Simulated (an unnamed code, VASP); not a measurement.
## Cross-check of HfS2 between VASP and the unnamed code

Aim: how closely do two programs agree when they are given the same cell, functional and k mesh? Of the first pair: The cell is taken from a series of runs on this material, whose earlier steps may have relaxed, scaled, displaced or heated it; both programs get it as it stands.

Program: the unnamed code. Level of theory: plane waves, with VASP 6.6.1 beside it; PBEsol with D3(BJ) and PBE with D3(BJ), spin-orbit coupling. Results are calculated unless marked as measured.

## 1. The starting structure

Symmetry: P-3m1, No. 164, trigonal system. The conventional cell has a = 3.548 Å, b = 3.548 Å, c = 5.575 Å, α = 90.00°, β = 90.00°, γ = 120.00°. Nearest to Hf lie 6 S at 2.52 Å. Nearest to S lie 3 Hf at 2.52 Å. Farther neighbours and most contacts between anions are not listed.

## 2. The unnamed code: relaxation of cell and atoms, PBEsol with D3(BJ)

The unnamed code runs on its PAW soft_1 files.

The relaxed volume is the usual yardstick between codes: in a stiff, nearly cubic crystal its relative difference is about their pressure difference at one cell divided by the bulk modulus.

File input.yaml:

```yaml
crystal:
  lattice:
    - [3.5482068069, 0.0, 0.0]
    - [-1.7741034034, 3.0728372326, 0.0]
    - [0.0, 0.0, 5.5752518512]
  atoms:
    - { symbol: Hf, position: [0.0, 0.0, 0.0] }
    - { symbol: S, position: [0.6666666667, 0.3333333333, 0.7381047909] }
    - { symbol: S, position: [0.3333333333, 0.6666666667, 0.2618952091] }
kpoints:
  mp_grid: { grid: [12, 12, 6] }
hamiltonian:
  xc: pbesol
  dispersion: d3bj
  pseudopotentials: { kind: paw, paw: { folder: soft_1 }, xc_functional: pbe }
scf:
  occupations: { method: gaussian, width: 0.02 }
output:
  forces: true
  stress: true
  eigenvalues: true
basis:
  ecutwfc: 600.0
relax:
  adjacent_minimum: "off"
  f_tol: 0.005
  max_steps: 80
  cell: { stress_tol: 0.05 }
```

On the command line:

```console
> dft run input.yaml --threads 8 --pin off --max-ram 15360MiB --backend cpu --events-out ev --progress --plain --runs-dir out
```

Numbers of over 12 decimals in the logs are rounded to 6 here.

Log:

```text
Engine: dft, aarch64-unknown-linux-gnu
Pseudopotentials: kind: paw
Pseudopotential: Hf, paw, valence charge 26, recommended cutoff 420 eV (normal), soft_1/Hf.paw
Pseudopotential: S, paw, valence charge 6, recommended cutoff 420 eV (normal), soft_1/S.paw
Functional definition: PBEsol
  exchange = pbesol_x
  correlation = pbesol_c
Crystal: 3 atoms, lattice volume = 60.787 Å³
Basis set: ecut = 600 eV, 2021 PW (Γ), exchange–correlation on 60×60×90 points (8 copies of the dense FFT grid, shifted against one another)
Bands: 23, of which v1, the nominal top of the filled ones, is band 19 counted from 1 (18 counted from 0)
Symmetry: 12 space group operations
Space group: P-3m1 (ITA 164), of the structure as read, at distance tolerance 3.9e-5 Å
k-points: 100 of 864
Non-local potential: Hf, projectors of the file, l = 0: 3, l = 1: 2, l = 2: 2, l = 3: 3
Non-local potential: S, projectors of the file, l = 0: 2, l = 1: 2, l = 2: 1
PAW form: soft (Blöchl's): semilocal exchange-correlation on the pseudo side does not see the compensation charge
PAW frozen core: Hf, regenerated for the run's functional, and the local potential with it (the file was generated under x = pbe(κ = 0.804, μ = 0.219515), c = pbe(β = 0.066725))
PAW frozen core: S, regenerated for the run's functional, and the local potential with it (the file was generated under x = pbe(κ = 0.804, μ = 0.219515), c = pbe(β = 0.066725))
PAW one-centre angular grid: Hf, 590 points (default); XC on 64 Gauss nodes
PAW one-centre angular grid: S, 110 points (default); XC on 64 Gauss nodes
Initial density: superposition of atomic densities (chi_scale 0.1, normalization cell, long waves kept (reshape's long-wave potential 0.05 eV rms))
Initial wavefunctions: pseudopotential atomic-orbital guess
Functional: x = pbesol(κ = 0.804, μ = 0.123457), c = pbesol(β = 0.046)
SCF iter   1: F=—  HF=-17376.307620 eV  |F-HF|=—  |Δ(HF+E_count)|=         —  Δρ=6.97e-2  dr2=9.45e0  ethr=3.10e-3  ⟨swp⟩=6.3  Hψ=11023  notcnv=0
preconditioner: auto → Resta (q_TF=auto, 2.523 Å⁻¹)  ε∞=5.4  [insulator: Δε(μ)=0.053 eV  Ē_g=12.434 eV  σ=0.020 eV  W_gap=0.52  n_scr=22 (ndim 8)  ℏωp=26.1 eV  f_vac=0.005  D(μ)=0.71/eV (n_scr^D=2)  ε∞_Penn≈5.4]
SCF iter   2: F=—  HF=-17374.743802 eV  |F-HF|=—  |Δ(HF+E_count)|=    1.56e0  Δρ=3.07e-2  dr2=1.89e0  ethr=3.10e-3  ⟨swp⟩=4.0  Hψ=5783  notcnv=0
SCF iter   3: F=—  HF=-17374.361965 eV  |F-HF|=—  |Δ(HF+E_count)|=   3.82e-1  Δρ=8.02e-3  dr2=6.79e-2  ethr=3.10e-3  ⟨swp⟩=3.0  Hψ=4397  notcnv=0
SCF iter   4: F=—  HF=-17374.322276 eV  |F-HF|=—  |Δ(HF+E_count)|=   3.97e-2  Δρ=5.36e-3  dr2=1.58e-2  ethr=1.79e-4  ⟨swp⟩=3.2  Hψ=5466  notcnv=0
SCF iter   5: F=—  HF=-17374.323476 eV  |F-HF|=—  |Δ(HF+E_count)|=   1.20e-3  Δρ=1.08e-3  dr2=9.66e-4  ethr=4.16e-5  ⟨swp⟩=2.9  Hψ=4368  notcnv=0
SCF iter   6: F=—  HF=-17374.323247 eV  |F-HF|=—  |Δ(HF+E_count)|=   2.29e-4  Δρ=4.01e-4  dr2=1.48e-4  ethr=2.54e-6  ⟨swp⟩=2.0  Hψ=3798  notcnv=0
SCF iter   7: F=—  HF=-17374.323315 eV  |F-HF|=—  |Δ(HF+E_count)|=   6.77e-5  Δρ=1.13e-4  dr2=1.04e-5  ethr=3.88e-7  ⟨swp⟩=2.1  Hψ=3851  notcnv=0
SCF iter   8: F=—  HF=-17374.323338 eV  |F-HF|=—  |Δ(HF+E_count)|=   2.35e-5  Δρ=2.91e-5  dr2=7.57e-7  ethr=2.73e-8  ⟨swp⟩=2.0  Hψ=4195  notcnv=0
SCF iter   9: F=-17374.323338 eV  HF=-17374.323338 eV  |F-HF|=1.56e-8  |Δ(HF+E_count)|=   2.97e-7  Δρ=6.49e-6  dr2=3.76e-8  ethr=2.63e-10  ⟨swp⟩=8.2  Hψ=13092  notcnv=0
SCF 1 converged in 9 iterations: F = -17374.323338 eV  dr2 = 3.76e-8
  greatest PAW one-centre occupation: 0.998 electrons in one spin orbital (limit 2), on the Hf atom at site 0 (counted from 0), in its partial waves of l = 0
relax step   1: F+E_penalty+E_count = -17374.32333843 eV  Δ(F+E_penalty+E_count) = +0.000e0 eV  max|allowed force component| = 1.788e-3 eV/Å  Δτ_max = 0.0000 Å  P = -0.013 GPa  Ω = 60.787 Å³  (9 SCF iters, dr2 threshold 1.00e-7 eV, accepted)
Initial density: handed on by an earlier stage of this run
Initial wavefunctions: pseudopotential atomic-orbital guess (no wavefunctions were taken with the density)
iter 1 solved again at ethr=1.07e-6 eV; its pass at ethr=3.10e-3 eV (dr2=4.06e-4 eV) is discarded
SCF iter   1: F=—  HF=-17374.323347 eV  |F-HF|=—  |Δ(HF+E_count)|=         —  Δρ=7.99e-6  dr2=7.60e-8  ethr=1.07e-6  ⟨swp⟩=3.8  Hψ=17038  notcnv=0
eigensolver tolerance schedule: the retry pair's looser diagonalisation over-reported the residual by 5346.85 of it (diagonalisation noise at an unbounded share of the residual, at the tolerance the schedule requests for it); recorded, not acted on — ethr = c·dr2/N_el stays at c = 1.0e-1
preconditioner: auto → Resta (q_TF=auto, 2.523 Å⁻¹)  ε∞=5.9  [insulator: Δε(μ)=0.447 eV  Ē_g=11.765 eV  σ=0.020 eV  W_gap=1.00  n_scr=22 (ndim 8)  ℏωp=26.1 eV  f_vac=0.020  D(μ)=0.00/eV (n_scr^D=0)  ε∞_Penn≈5.9]
SCF iter   2: F=—  HF=-17374.323338 eV  |F-HF|=—  |Δ(HF+E_count)|=   8.45e-6  Δρ=5.43e-6  dr2=1.95e-8  ethr=2.00e-10  ⟨swp⟩=3.6  Hψ=5639  notcnv=0
SCF iter   3: F=—  HF=-17374.323338 eV  |F-HF|=—  |Δ(HF+E_count)|=   4.55e-9  Δρ=3.16e-6  dr2=8.60e-9  ethr=5.13e-11  ⟨swp⟩=2.3  Hψ=3637  notcnv=0
SCF iter   4: F=—  HF=-17374.323338 eV  |F-HF|=—  |Δ(HF+E_count)|=   7.33e-9  Δρ=2.26e-6  dr2=5.74e-9  ethr=2.26e-11  ⟨swp⟩=2.0  Hψ=3744  notcnv=0
SCF iter   5: F=—  HF=-17374.323338 eV  |F-HF|=—  |Δ(HF+E_count)|=  4.73e-10  Δρ=8.32e-7  dr2=9.35e-10  ethr=1.51e-11  ⟨swp⟩=2.0  Hψ=3483  notcnv=0
SCF iter   6: F=—  HF=-17374.323338 eV  |F-HF|=—  |Δ(HF+E_count)|=  1.31e-10  Δρ=1.95e-7  dr2=3.42e-11  ethr=2.46e-12  ⟨swp⟩=2.2  Hψ=3215  notcnv=0
SCF iter   7: F=-17374.323338 eV  HF=-17374.323338 eV  |F-HF|=7.28e-12  |Δ(HF+E_count)|=  2.18e-11  Δρ=1.03e-7  dr2=1.49e-11  ethr=1.00e-12  ⟨swp⟩=7.0  Hψ=11595  notcnv=0
SCF 2 converged in 7 iterations: F = -17374.323338 eV  dr2 = 1.49e-11
relax step   2: F+E_penalty+E_count = -17374.32333845 eV  Δ(F+E_penalty+E_count) = -2.900e-8 eV  max|allowed force component| = 1.779e-3 eV/Å  Δτ_max = 0.0000 Å  P = -0.013 GPa  Ω = 60.787 Å³  stress off target by 3.11e-2 GPa  SCF on the basis re-selected at this cell (its energy is not comparable with the rows above)  (7 SCF iters)
basis re-selected at this cell: Δ(F+E_penalty+E_count) = -2.900e-8 eV, ΔP = -0.000 GPa vs the last step (what re-selecting the basis moved, of the pressure what is left beyond the Pulay correction that the steps carried, after the strain that the cell walked since its last selection, with what the two solves' SCF thresholds leave and, on support functions, any second-order correction that the steps lacked; it is no m [...]
SCF converged after 7 iterations
Free energy (F): -17374.323338 eV
Harris-Foulkes:  -17374.323338 eV  (|F-HF|=7.28e-12)
Internal energy: -17374.323338 eV  (E = F + TS)
E sigma→0 (E₀):  -17374.323338 eV
Fermi energy:    10.413154 eV
--- Per-component energies (eV) ---
  E_band       = -176.900031
  E_kinetic    = 619.132628
  E_local      = -9007.143933  (includes V_loc(G=0)·N_el)
  E_nonlocal   = 137.725040
  E_hartree    = 4288.564912
  E_xc         = -441.069731
  E_vxc        = -420.390324  (∫ρ·V_xc dr)
  E_paw        = -8762.055116  (= ΣΔE_a)
  E_vpaw       = -83.353130  (= ΣTr[D̂ρ^β])
  E_aug_tail   = 0.000019  (compensation charges beyond the density's cutoff)
  E_ewald      = -4209.841212
  E_disp       = -1.010899  (pairwise vdW)
  E_core_change = 1.374955  (= ΣΔE_core)
  E_smearing   = -0.000000  (= −TS)
  E_closure    = -0.000000  (closes the sum)
  Σ components = -17374.323338   (vs F -17374.323338, Δ=0.00e0)
--- Forces (eV/Å), atoms counted from 1 ---
  atom   1  Hf     0.00000000     0.00000000     0.00000000
  atom   2  S      0.00000000    -0.00000000    -0.00177882
  atom   3  S     -0.00000000     0.00000000     0.00177882
  max |Σ_I F_I| component: 1.85e-17 eV/Å
--- Stress (GPa, compression-positive) ---
       -0.031114       0.000000       0.000000
        0.000000      -0.031114       0.000000
        0.000000       0.000000       0.022599
  P = ⅓ Tr σ = -0.0132 GPa (-0.132 kbar)
--- Band table (eV; the first three rows and the last of 100) ---
  k-point 0: bands = [... 15 lower, 7.0184, 9.8997, 9.8997, 10.1903, 11.8065, 11.8065, 12.2766, 15.0619]
  k-point 1: bands = [... 15 lower, 7.0384, 9.5650, 9.8287, 9.8287, 11.7852, 11.7852, 12.4704, 15.2395]
  k-point 2: bands = [... 15 lower, 7.0804, 8.3901, 9.6913, 9.6913, 11.7416, 11.7416, 12.6311, 15.6318]
  k-point 99: bands = [... 15 lower, 6.0668, 7.2361, 7.9854, 7.9854, 12.7533, 13.0500, 13.0500, 16.4808]
--- Relaxed structure (1 steps of the walk, 1 accepted, 1 SCFs on fresh bases) ---
  F+E_penalty+E_count = -17374.32333845 eV   max|allowed force component| = 1.779e-3 eV/Å   (the final SCF, on the basis selected at the relaxed cell)
  cell:  # Å, volume = 60.7873 Å³
    - [3.548207, -2.8867472174577535e-11, 0.0]
    - [-1.774103, 3.072837, 0.0]
    - [0.0, 0.0, 5.5752518512]
  atoms:
    - { symbol: Hf, position: [0.0, 0.0, 0.0] }
    - { symbol: S, position: [0.666667, 0.333333, 0.738105] }
    - { symbol: S, position: [0.333333, 0.666667, 0.2618952091] }
```

Wall time 4.9 s (8 threads of Arm Neoverse V1, shared host); peak memory 0.59 GiB.

In the SCF lines HF is the Harris–Foulkes energy and dr2 the Hartree energy of the density residual, in eV; the loop may stop once dr2 is under the threshold and the program's other checks hold. Hψ counts applications of the Hamiltonian.

## 3. VASP: relaxation of cell and atoms, PBEsol with D3(BJ)

The same cell, functional, mesh and smearing now go to VASP, with its own data sets.

Lines of VASP's logs that name or quote its potential files are left out.

File INCAR:

```
SYSTEM = HfS2
PREC = Accurate
ENCUT = 500
EDIFF = 1E-07
NELM = 120
ISMEAR = 0
SIGMA = 0.02
LREAL = .FALSE.
ALGO = Normal
GGA = PS
IVDW = 12
NBANDS = 17
LASPH = .TRUE.
LORBIT = 11
LWAVE = .FALSE.
LCHARG = .FALSE.
ISIF = 3
IBRION = 2
NSW = 80
EDIFFG = -0.005
GGA_COMPAT = .FALSE.
NELMIN = 4
EFERMI = MIDGAP
KPAR = 2
```

File POSCAR:

```
HfS2
1.0
    3.5482070000      0.0000000000      0.0000000000
   -1.7741030000      3.0728370000      0.0000000000
    0.0000000000      0.0000000000      5.5752520000
Hf S
1 2
Direct
    0.0000000000      0.0000000000      0.0000000000
    0.6666664788      0.3333333333      0.7381047529
    0.3333332394      0.6666666667      0.2618952471
```

File KPOINTS:

```
Automatic mesh
0
Gamma
12 12 6
0 0 0
```

Potentials, in the order of the species: Hf_pv and S (PBE family, release 64).

On the command line:

```console
> mpirun -np 2 vasp_std
```

Log:

```text
[banner, memory and clock lines left out]
running    2 mpi-ranks, on    1 nodes
 distrk:  each k-point on    1 cores,    2 groups
 distr:  one band on    1 cores,    1 groups

 POSCAR found type information on POSCAR HfS
 POSCAR found :  2 types and       3 ions
|                                                                             |
|               ----> ADVICE to this user running VASP <----                  |
|                                                                             |
|     You enforced a specific xc type in the INCAR file but a different       |
|     [... a line on the potential file left out ...]
|     I HOPE YOU KNOW WHAT YOU ARE DOING!                                     |
|                                                                             |

 LDA part: xc-table for (Slater+PW92), standard interpolation
 POSCAR, INCAR and KPOINTS ok, starting setup
 FFT: planning ... GRIDC
 FFT: planning ... GRID_SOFT
 FFT: planning ... GRID
 WAVECAR not read
 entering main loop
       N       E                     dE             d eps       ncg     rms          rms(c)
DAV:   1     0.864978424540E+02    0.86498E+02   -0.10802E+04  3400   0.113E+03
DAV:   2    -0.208562338378E+02   -0.10735E+03   -0.10496E+03  4458   0.241E+02
DAV:   3    -0.255050401789E+02   -0.46488E+01   -0.46359E+01  4583   0.439E+01
DAV:   4    -0.255558035238E+02   -0.50763E-01   -0.50739E-01  4654   0.535E+00
DAV:   5    -0.255567205385E+02   -0.91701E-03   -0.91685E-03  4787   0.668E-01    0.543E+01
DAV:   6    -0.241465884961E+02    0.14101E+01   -0.39079E+00  3980   0.964E+00    0.388E+01
DAV:   7    -0.240892332555E+02    0.57355E-01   -0.15695E+00  4612   0.733E+00    0.313E+00
DAV:   8    -0.240323488094E+02    0.56884E-01   -0.23961E-01  4026   0.295E+00    0.196E+00
DAV:   9    -0.240286881736E+02    0.36606E-02   -0.32529E-02  4543   0.105E+00    0.604E-01
DAV:  10    -0.240288177185E+02   -0.12954E-03   -0.26954E-03  4091   0.290E-01    0.302E-01
DAV:  11    -0.240288635870E+02   -0.45868E-04   -0.28707E-04  4599   0.106E-01    0.324E-01
DAV:  12    -0.240288293650E+02    0.34222E-04   -0.11724E-04  3979   0.610E-02    0.319E-02
DAV:  13    -0.240288302172E+02   -0.85219E-06   -0.75961E-06  4603   0.171E-02    0.263E-03
DAV:  14    -0.240288302033E+02    0.13915E-07   -0.23448E-07  4352   0.312E-03
   1 F= -.25039434E+02 E0= -.25039434E+02  d E =-.250394E+02
[...]
2 F= -.25039020E+02 E0= -.25039020E+02  d E =0.413921E-03
[...]
3 F= -.25039805E+02 E0= -.25039805E+02  d E =-.371317E-03
[...]
4 F= -.25039805E+02 E0= -.25039805E+02  d E =-.371089E-03
 curvature:  -0.20 expect dE=-0.327E-05 dE for cont linesearch -0.107E-06
 ZBRENT: accuracy reached
 trial: gam=-0.00820 g(F)=  0.145E-05 g(S)=  0.148E-04 ort = 0.310E-04 (trialstep = 0.880E+00)
 search vector abs. value=  0.158E-04
 bond charge predicted
       N       E                     dE             d eps       ncg     rms          rms(c)
DAV:   1    -0.240256001949E+02    0.79550E-04   -0.83057E-04  3419   0.189E-01    0.334E-02
DAV:   2    -0.240255865369E+02    0.13658E-04   -0.51578E-05  4360   0.400E-02    0.126E-02
DAV:   3    -0.240255851094E+02    0.14275E-05   -0.37856E-06  4336   0.121E-02    0.916E-03
DAV:   4    -0.240255845063E+02    0.60308E-06   -0.79628E-07  4532   0.570E-03    0.406E-03
DAV:   5    -0.240255844458E+02    0.60465E-07   -0.13622E-07  2384   0.242E-03
   5 F= -.25039814E+02 E0= -.25039814E+02  d E =-.968517E-05
 trial-energy change:   -0.000010  1 .order   -0.000010   -0.000014   -0.000006
 step:   1.4972(harm=  1.4972)  dis= 0.00031  next Energy=   -25.039817 (dE=-0.120E-04)
 reached required accuracy - stopping structural energy minimisation
```

OUTCAR, selected parts (step 3):

```text
ion  position               nearest neighbor table
   1  0.000  0.000  0.000-   3 2.52   2 2.52   3 2.52   2 2.52   2 2.52   3 2.52
   2  0.667  0.333  0.738-   1 2.52   1 2.52   1 2.52
   3  0.333  0.667  0.262-   1 2.52   1 2.52   1 2.52

  LATTYP: Found a hexagonal cell.
 ALAT       =     3.5482070000
 C/A-ratio  =     1.5712871318

 Subroutine GETGRP returns: Found 12 space group operations
 (whereof 12 operations were pure point group operations)

The static configuration has the point symmetry D_3d.

 Found    100 irreducible k-points:

   k-points           NKPTS =    100   k-points in BZ     NKDIM =    100   number of bands    NBANDS=     17

   dimension x,y,z NGX =    28 NGY =   28 NGZ =   42
   dimension x,y,z NGXF=    56 NGYF=   56 NGZF=   84

   ENCUT  =  500.0 eV  36.75 Ry    6.06 a.u.   6.47  6.47 10.16*2*pi/ulx,y,z

   NELECT =      22.0000    total number of electrons

 k-points in reciprocal lattice and weights: Automatic mesh
   0.00000000  0.00000000  0.00000000       0.001
   0.08333333  0.00000000  0.00000000       0.007
   0.16666667  0.00000000  0.00000000       0.007
   0.25000000  0.00000000  0.00000000       0.007
   0.33333333  0.00000000  0.00000000       0.007
   0.41666667 -0.00000000  0.00000000       0.007
   0.50000000  0.00000000  0.00000000       0.003
   0.08333333  0.08333333  0.00000000       0.007
   0.16666667  0.08333333  0.00000000       0.014
[...]
0.33333333  0.25000000  0.50000000       0.014
   0.33333333  0.33333333  0.50000000       0.002

 Edisp (eV)   -1.01412

 average (electrostatic) potential at core
       1 -37.7383       2 -86.4200       3 -86.4200

 E-fermi :   4.7472

 k-point     1 :       0.0000    0.0000    0.0000
  band No.  band energies     occupation
    ...
      7       1.3698      2.00000
      8       1.3698      2.00000
      9       4.2304      2.00000
     10       4.2304      2.00000
     11       4.5095      2.00000
     12       6.1676      0.00000
     13       6.1676      0.00000
     14       6.6312      0.00000
     15       9.4499      0.00000
     16       9.4499      0.00000
    ...

 k-point     2 :       0.0833    0.0000    0.0000
  band No.  band energies     occupation
    ...
      7       1.2687      2.00000
      8       1.4161      2.00000
      9       3.6320      2.00000
     10       3.9870      2.00000
     11       4.4593      2.00000
     12       6.1763      0.00000
     13       6.4378      0.00000
     14       6.7685      0.00000
     15       9.1748      0.00000
     16       9.4633      0.00000
    ...

 k-point     3 :       0.1667    0.0000    0.0000
  band No.  band energies     occupation
    ...
      7       1.0565      2.00000
      8       1.5327      2.00000
      9       2.4672      2.00000
     10       3.5282      2.00000
     11       4.1831      2.00000
     12       5.9537      0.00000
     13       6.9529      0.00000
     14       7.1394      0.00000
     15       9.3575      0.00000
     16       9.5980      0.00000
    ...

 Edisp (eV)   -1.01423

  Total      -0.00838    -0.00838     0.00712    -0.00000     0.00000     0.00000
  in kB      -0.22158    -0.22158     0.18820    -0.00000     0.00000     0.00000
  external pressure =       -0.08 kB  Pullay stress =        0.00 kB

  energy-cutoff  :      500.00
  volume of cell :       60.57
      direct lattice vectors                 reciprocal lattice vectors
     3.543096866 -0.000000001 -0.000000000     0.282238967  0.162950719  0.000000000
    -1.771547935  3.068411497  0.000000000     0.000000000  0.325901530 -0.000000000
    -0.000000000  0.000000000  5.571652428     0.000000000 -0.000000000  0.179479968

 POSITION                                       TOTAL-FORCE (eV/Angst)
 -----------------------------------------------------------------------------------
      0.00000      0.00000      0.00000         0.000000      0.000000      0.000000
      1.77155      1.02280      4.11327        -0.000000      0.000000     -0.000631
     -0.00000      2.04561      1.45838         0.000000     -0.000000      0.000631
 -----------------------------------------------------------------------------------
    total drift:                                0.000518     -0.000000     -0.000000

  FREE ENERGIE OF THE ION-ELECTRON SYSTEM (eV)
  ---------------------------------------------------
  free  energy   TOTEN  =       -25.0398143053 eV

  energy  without entropy=      -25.0398143053  energy(sigma->0) =      -25.03981431

 reached required accuracy - stopping structural energy minimisation

 total charge
# of ion       s       p       d       tot
------------------------------------------
    1        0.320   6.574   1.529   8.423
    2        1.339   2.413   0.000   3.752
    3        1.339   2.413   0.000   3.752
--------------------------------------------------
tot          2.999  11.401   1.529  15.928

[... 3 further parts left out ...]
```

CONTCAR:

```
HfS2
   1.00000000000000
     3.5430968664502642   -0.0000000008310340   -0.0000000000000000
    -1.7715479346649292    3.0684114966718159    0.0000000000000000
    -0.0000000000000000    0.0000000000000000    5.5716524276418040
  Hf              S
     1     2
Direct
     0.0000000000000000    0.0000000000000000    0.0000000000000000
     0.6666664788000034    0.3333333332999970    0.7382500234886330
     0.3333332393999981    0.6666666667000030    0.2617499765113671
```

Harder data sets than Hf_pv exist (the GW ones), and pressures, volumes and forces can shift noticeably with them.

## 4. Comparison

Known differences besides the potentials themselves: the data sets hold 38 valence electrons in the unnamed code (on its PAW soft_1 files) and 22 in VASP; the cutoff is 600 eV in the unnamed code and 500 eV in VASP; the unnamed code makes its cores anew for this functional, VASP keeps those of its PBE data sets; the unnamed code adds a Pulay correction to the stress that steers its cell, VASP none. Total energies have different zeros and are not compared.

The two programs side by side:

| quantity | unnamed code | VASP | difference |
| --- | --- | --- | --- |
| volume (Å³) | 60.79 | 60.57 | +0.35 % |
| edge a after relaxation, in the typed setting (Å) | 3.548 | 3.543 | +0.14 % |
| edge c after relaxation, in the typed setting (Å) | 5.575 | 5.572 | +0.06 % |

(Part 1 of 2 ends here.)

[Lines on the potential files, build, host, timing and source positions are cut from VASP's logs without a mark.]

[Logs are printed without paths, hosts, clocks, repeated set-up lines and the standing remarks that a program may print on its own settings, such as how far it seeks lower states.]

[Hosts, paths, dates, database ids (printed as entryN), source tags and the programs' standing remarks are cut or masked in the printed files.]

[VASP runs that did not converge can be left out without a line of their own.]
